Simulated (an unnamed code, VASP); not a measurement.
# Cross-check of Cu2O between VASP and the unnamed code

One calculation is typed for both programs; each brings its own data sets and cutoff. How far apart do they land? The cell is taken from a series of VASP runs on this material, whose earlier steps may have relaxed, scaled or displaced it; both programs get it as it stands.

Calculated with the unnamed code; plane waves, with VASP 6.6.1 beside it; zone-centre phonons at PBEsol and band structure at HSE06.

**1. Set-up**

Symmetry: Pn-3m, No. 224, cubic system. The conventional cell has a = 4.260 Å, b = 4.260 Å, c = 4.260 Å, α = 90.00°, β = 90.00°, γ = 90.00°. Cu has 2 O at 1.84 Å nearest. Nearest to O lie 4 Cu at 1.84 Å. Farther neighbours and most contacts between anions are not listed.

**2. The unnamed code: zone-centre phonons, PBEsol**

The unnamed code runs on its default PAW (the set named soft_2) files.

Second derivatives magnify differences that forces hide, and they need a tight electronic threshold.

input.yaml

```yaml
crystal:
  lattice:
    - [4.26, 0.0, 0.0]
    - [0.0, 4.26, 0.0]
    - [0.0, 0.0, 4.26]
  atoms:
    - { symbol: Cu, position: [0.25, 0.25, 0.25] }
    - { symbol: Cu, position: [0.25, 0.75, 0.75] }
    - { symbol: Cu, position: [0.75, 0.75, 0.25] }
    - { symbol: Cu, position: [0.75, 0.25, 0.75] }
    - { symbol: O, position: [0.0, 0.0, 0.0] }
    - { symbol: O, position: [0.5, 0.5, 0.5] }
hamiltonian:
  xc: pbesol
  pseudopotentials: { kind: paw }
kpoints:
  mp_grid: { grid: [6, 6, 6] }
scf:
  occupations: { method: fixed }
phonons:
  method: dfpt
  qpoints: [[0, 0, 0]]
  dielectric: true
  rigid_motions: translations
```

Launch:

```sh
> dft run input.yaml --threads 4 --pin off --max-ram 9216MiB --backend cpu --events-out ev --progress --plain --runs-dir out
```

Numbers of over 12 decimals in the logs are rounded to 6 here.

Log:

```text
Engine: dft, x86_64-unknown-linux-gnu
Pseudopotentials: kind: paw
Pseudopotential: Cu, paw, valence charge 19, recommended cutoff 420 eV (normal), Cu.paw
Pseudopotential: O, paw, valence charge 6, recommended cutoff 420 eV (normal), O.paw
Functional definition: PBEsol
  exchange = pbesol_x
  correlation = pbesol_c
Crystal: 6 atoms, lattice volume = 77.309 Å³
Basis set: ecut = 420 eV, 1503 PW (Γ), exchange–correlation on 60×60×60 points (8 copies of the dense FFT grid, shifted against one another)
Bands: 53, of which v1, the nominal top of the filled ones, is band 44 counted from 1 (43 counted from 0)
Symmetry: 48 space group operations
k-points: 68 of 216 (irreducible under 2 space group operations, time reversal used)
Non-local potential: Cu, projectors of the file, l = 0: 3, l = 1: 2, l = 2: 3, l = 3: 1
Non-local potential: O, projectors of the file, l = 0: 2, l = 1: 2, l = 2: 1
PAW form: soft (Blöchl's): semilocal exchange-correlation on the pseudo side does not see the compensation charge
PAW frozen core: Cu, regenerated for the run's functional, and the local potential with it (the file was generated under x = pbe(κ = 0.804, μ = 0.219515), c = pbe(β = 0.066725))
PAW frozen core: O, regenerated for the run's functional, and the local potential with it (the file was generated under x = pbe(κ = 0.804, μ = 0.219515), c = pbe(β = 0.066725))
PAW one-centre angular grid: Cu, 590 points (default); XC on 64 Gauss nodes
PAW one-centre angular grid: O, 110 points (default); XC on 64 Gauss nodes
Initial density: superposition of atomic densities (neutral atoms: chi_scale 0, normalization atom), corrected by the library's trained network
Initial wavefunctions: pseudopotential atomic-orbital guess
Functional: x = pbesol(κ = 0.804, μ = 0.123457), c = pbesol(β = 0.046)
SCF iter   1: F=—  HF=-27473.971347 eV  |F-HF|=—  |Δ(HF+E_count)|=         —  Δρ=1.99e-2  dr2=2.01e-1  ethr=1.77e-3  ⟨swp⟩=4.8  Hψ=11628  notcnv=0  defer=444
preconditioner: auto → Resta (q_TF=auto, 2.788 Å⁻¹)  ε∞=11.2  [insulator: Δε(μ)=0.493 eV  Ē_g=9.886 eV  n_scr=26 (ndim 8)  ℏωp=31.6 eV  f_vac=0.023  ε∞_Penn≈11.2]
SCF iter   2: F=—  HF=-27473.938447 eV  |F-HF|=—  |Δ(HF+E_count)|=   3.29e-2  Δρ=9.75e-3  dr2=3.80e-2  ethr=2.28e-4  ⟨swp⟩=2.2  Hψ=6099  notcnv=0  defer=457
SCF iter   3: F=—  HF=-27473.924423 eV  |F-HF|=—  |Δ(HF+E_count)|=   1.40e-2  Δρ=3.98e-3  dr2=8.28e-3  ethr=4.32e-5  ⟨swp⟩=2.6  Hψ=5864  notcnv=0  defer=459
SCF iter   4: F=—  HF=-27473.923105 eV  |F-HF|=—  |Δ(HF+E_count)|=   1.32e-3  Δρ=1.36e-3  dr2=1.26e-3  ethr=9.41e-6  ⟨swp⟩=2.5  Hψ=4684  notcnv=0  defer=466
SCF iter   5: F=—  HF=-27473.922916 eV  |F-HF|=—  |Δ(HF+E_count)|=   1.88e-4  Δρ=3.80e-4  dr2=6.68e-5  ethr=1.43e-6  ⟨swp⟩=2.2  Hψ=4595  notcnv=0  defer=252
SCF iter   6: F=—  HF=-27473.922949 eV  |F-HF|=—  |Δ(HF+E_count)|=   3.25e-5  Δρ=7.55e-5  dr2=3.97e-6  ethr=7.59e-8  ⟨swp⟩=2.1  Hψ=5119  notcnv=0  defer=216
SCF iter   7: F=—  HF=-27473.922946 eV  |F-HF|=—  |Δ(HF+E_count)|=   3.30e-6  Δρ=3.77e-5  dr2=8.97e-7  ethr=4.51e-9  ⟨swp⟩=1.5  Hψ=4257  notcnv=0  defer=216
SCF iter   8: F=—  HF=-27473.922946 eV  |F-HF|=—  |Δ(HF+E_count)|=   2.69e-9  Δρ=2.71e-6  dr2=4.73e-9  ethr=1.02e-9  ⟨swp⟩=2.1  Hψ=4888  notcnv=0  defer=216
SCF iter   9: F=—  HF=-27473.922946 eV  |F-HF|=—  |Δ(HF+E_count)|=   3.40e-9  Δρ=6.56e-7  dr2=2.54e-10  ethr=5.38e-12  ⟨swp⟩=2.1  Hψ=5178  notcnv=0  defer=216
SCF iter  10: F=-27473.922946 eV  HF=-27473.922946 eV  |F-HF|=1.82e-11  |Δ(HF+E_count)|=  1.02e-10  Δρ=1.54e-7  dr2=1.79e-11  ethr=1.00e-12  ⟨swp⟩=10.7  Hψ=19523  notcnv=0
SCF 1 converged in 10 iterations: F = -27473.922946 eV  dr2 = 1.79e-11
  greatest PAW one-centre occupation: 1.000 electrons in one spin orbital (limit 2), on the Cu atom at site 3 (counted from 0), in its partial waves of l = 0
DFPT response loops at Γ: preconditioner auto → Resta (q_TF=auto, 2.788 Å⁻¹)  ε∞=11.0 (no band partly filled); β = 1.00, the filter's whole step (`scf.mixing.beta` (0.50) is not read by the response loops at its default; to damp them type it under 1.00, their step now; it binds the ground state too); Broyden in place of MSR1
── the response to a field inside a basis, on 10×10×10 k-points: an SCF that follows is theirs, and a resumed run solves both again ──
Bands: 45, of which v1, the nominal top of the filled ones, is band 44 counted from 1 (43 counted from 0)
k-points: 35
Initial density: handed on by an earlier stage of this run
Initial wavefunctions: pseudopotential atomic-orbital guess (no wavefunctions were taken with the density)
Eigensolver: Dense (35 Hₖ)
SCF iter   1: F=—  HF=-27473.838152 eV  |F-HF|=—  |Δ(HF+E_count)|=         —  Δρ=3.87e-4  dr2=2.77e-5  ethr=1.00e-1
preconditioner: auto → Resta (q_TF=auto, 2.788 Å⁻¹)  ε∞=29.0  [insulator: Δε(μ)=0.525 eV  Ē_g=5.968 eV  n_scr=26 (ndim 8)  ℏωp=31.6 eV  f_vac=0.018  ε∞_Penn≈29.0]
SCF iter   2: F=—  HF=-27473.838158 eV  |F-HF|=—  |Δ(HF+E_count)|=   5.98e-6  Δρ=3.22e-4  dr2=4.37e-5  ethr=3.15e-8
SCF iter   3: F=—  HF=-27473.838158 eV  |F-HF|=—  |Δ(HF+E_count)|=   1.43e-7  Δρ=1.49e-4  dr2=6.66e-6  ethr=3.15e-8
SCF iter   4: F=—  HF=-27473.838155 eV  |F-HF|=—  |Δ(HF+E_count)|=   2.64e-6  Δρ=3.31e-5  dr2=5.37e-7  ethr=7.57e-9
SCF iter   5: F=—  HF=-27473.838155 eV  |F-HF|=—  |Δ(HF+E_count)|=   6.83e-8  Δρ=2.15e-5  dr2=2.94e-7  ethr=6.10e-10
SCF iter   6: F=-27473.838155 eV  HF=-27473.838155 eV  |F-HF|=4.39e-8  |Δ(HF+E_count)|=   7.35e-8  Δρ=8.74e-6  dr2=5.18e-8  ethr=3.34e-10
SCF 1 converged in 6 iterations: F = -27473.838155 eV  dr2 = 5.18e-8
DFPT response loops at Γ: preconditioner auto → Resta (q_TF=auto, 2.788 Å⁻¹)  ε∞=10.7 (no band partly filled); β = 1.00, the filter's whole step (`scf.mixing.beta` (0.50) is not read by the response loops at its default; to damp them type it under 1.00, their step now; it binds the ground state too); Broyden in place of MSR1
WARN: field response: ε∞ stands inside a basis, on 10×10×10 points; the force constants stand on the 6×6×6 k-mesh, whose period is 8.48 times the interband length at k = (0.0000, 0.0000, 0.0000), direct gap 0.498 eV, under 14: take them and everything formed from them as unconverged, and compare with a denser kpoints.mp_grid
SCF converged after 10 iterations
Free energy (F): -27473.922946 eV
Harris-Foulkes:  -27473.922946 eV  (|F-HF|=1.82e-11)
Internal energy: -27473.922946 eV  (E = F + TS)
E sigma→0 (E₀):  -27473.922946 eV
Fermi energy:    10.827861 eV
--- Per-component energies (eV) ---
  E_band       = -1839.513925
  E_kinetic    = 1543.121987
  E_local      = -19733.125000  (includes V_loc(G=0)·N_el)
  E_nonlocal   = 1684.263667
  E_hartree    = 8599.095057
  E_xc         = -493.694662
  E_vxc        = -637.856973  (∫ρ·V_xc dr)
  E_paw        = -6824.226176  (= ΣΔE_a)
  E_vpaw       = -1894.113923  (= ΣTr[D̂ρ^β])
  E_aug_tail   = 0.005945  (compensation charges beyond the density's cutoff)
  E_ewald      = -12250.259150
  E_core_change = 0.895385  (= ΣΔE_core)
  E_smearing   = -0.000000  (= −TS)
  E_closure    = -0.000000  (closes the sum)
  Σ components = -27473.922946   (vs F -27473.922946, Δ=0.00e0)
--- Band table (eV; the first three rows and the last of 68) ---
  k-point 0: bands = [... 40 lower, 9.2791, 10.8279, 10.8279, 10.8279, 11.3260, 11.9741, 11.9741, 18.6934, ... 5 higher]
  k-point 1: bands = [... 40 lower, 9.2546, 9.9458, 10.7586, 10.7586, 11.5667, 12.4173, 12.9152, 18.2152, ... 5 higher]
  k-point 2: bands = [... 40 lower, 9.4251, 9.4251, 10.5722, 10.5722, 12.2211, 13.5042, 13.5325, 16.7699, ... 5 higher]
  k-point 67: bands = [... 40 lower, 9.8201, 10.2609, 10.2609, 10.2609, 13.1956, 13.1956, 13.1956, 15.6679, ... 5 higher]
--- Phonons (Γ-DFPT): 2 representative perturbations + reference, on 68 of 216 k-points (Σ response iterations 8) ---
  k mesh reduced under 2 symmetry operations, with k and −k counted as one. Each operation leaves every solved perturbation unchanged. A smaller set is not considered because the run solves the response to a homogeneous field
  ASR residual: 4.150e-5 → 0.000e0 eV/Å²; symmetrization residual: 1.468e-6 eV/Å²
  ASR residual per site (eV/Å²): 1.61e-5 1.61e-5 1.61e-5 1.61e-5 4.15e-5 4.15e-5
  Γ frequencies (cm⁻¹): 0.00 0.00 0.00 70.67 70.67 70.67 81.61 81.61 148.85 148.85 148.85 342.45 509.59 509.59 509.59 623.05 623.05 623.05
  ε∞ (high-frequency dielectric tensor):
        9.440270     0.000000     0.000000
        0.000000     9.440270     0.000000
        0.000000     0.000000     9.440270
  ε⁰ (static dielectric tensor: ions relaxed, cell fixed):
       10.295091    -0.000000     0.000000
       -0.000000    10.295091     0.000000
        0.000000     0.000000    10.295091
  ε⁰ − ε∞ (ionic part):
        0.854821    -0.000000     0.000000
       -0.000000     0.854821     0.000000
        0.000000     0.000000     0.854821
  softest optical mode at Γ: 70.67 cm⁻¹; the repairs (sum rule, projections) moved no ω² at Γ by more than (1.07 cm⁻¹)²
  Born effective charges Z* (e; rows j = field, columns β = displacement):
    site 0:
         0.82145    0.40449    0.40449
         0.40449    0.82145    0.40449
         0.40449    0.40449    0.82145
    site 1:
         0.82145   -0.40449   -0.40449
        -0.40449    0.82145    0.40449
        -0.40449    0.40449    0.82145
    site 2:
         0.82145    0.40449   -0.40449
         0.40449    0.82145   -0.40449
        -0.40449   -0.40449    0.82145
    site 3:
         0.82145   -0.40449    0.40449
        -0.40449    0.82145   -0.40449
         0.40449   -0.40449    0.82145
    site 4:
        -1.64291   -0.00000    0.00000
         0.00000   -1.64291   -0.00000
        -0.00000    0.00000   -1.64291
    site 5:
[...]
Z* charge neutrality: 4.232e-4 e pre-enforcement
  solved inside a basis spanned on kpoints, on 10×10×10 k-points transformed towards the longest dipole: ε∞ is read to err by 3.1e-2, Z* by 2.0e-2 e (field_mesh: kpoints solves on kpoints); Z* is corrected for what the basis lacks
  optical modes at Γ without the LO–TO term, one row a degenerate level:
      ω (cm⁻¹)  modes    IR ((D/Å)²/amu)
[...]
optical modes at Γ + LO–TO along q̂ = [1.0000, 0.0000, 0.0000]:
      ω (cm⁻¹)  modes    IR ((D/Å)²/amu)
[...]
optical modes at Γ + LO–TO along q̂ = [0.0000, 1.0000, 0.0000]:
      ω (cm⁻¹)  modes    IR ((D/Å)²/amu)
[...]
optical modes at Γ + LO–TO along q̂ = [0.0000, 0.0000, 1.0000]:
      ω (cm⁻¹)  modes    IR ((D/Å)²/amu)
         70.67      3             0.0000
         81.61      2             0.0000
        148.85      2             0.3376
        150.39      1             0.1467
        342.45      1             0.0000
        509.59      3             0.0000
        623.05      2            18.1415
        644.00      1             9.0928
--- Phonons (arbitrary-q DFPT): 1 explicit q-point ---
  q = [0, 0, 0] (of the zone-centre solve; hermiticity 1.46e-7, symmetrization 2.10e-8): -0.00 0.00 0.00 70.67 70.67 70.67 81.61 81.61 148.85 148.85 148.85 342.45 509.59 509.59 509.59 623.05 623.05 623.05
  sum rule: each row above includes the acoustic sum rule's correction from the zone centre's row sums; it moved no ω² by more than (0.84 cm⁻¹)²
```

Run time: 40 s. Hardware: 4 threads of Intel Xeon Platinum 8488C (Sapphire Rapids), shared host; peak memory 1.5 GiB; 2.5 min of CPU time.

In the SCF lines HF is the Harris–Foulkes energy and dr2 the Hartree energy of the density residual, in eV; the loop may stop once dr2 is under the threshold and the program's other checks hold. Hψ counts applications of the Hamiltonian.

[end of part 1 of 4]

[Lines on the potential files, build, host, timing and source positions are cut from VASP's logs without a mark.]

[Logs are printed without paths, hosts, clocks, repeated set-up lines and the standing remarks that a program may print on its own settings, such as how far it seeks lower states.]

[Hosts, paths, dates, database ids (printed as entryN), source tags and the programs' standing remarks are cut or masked in the printed files.]
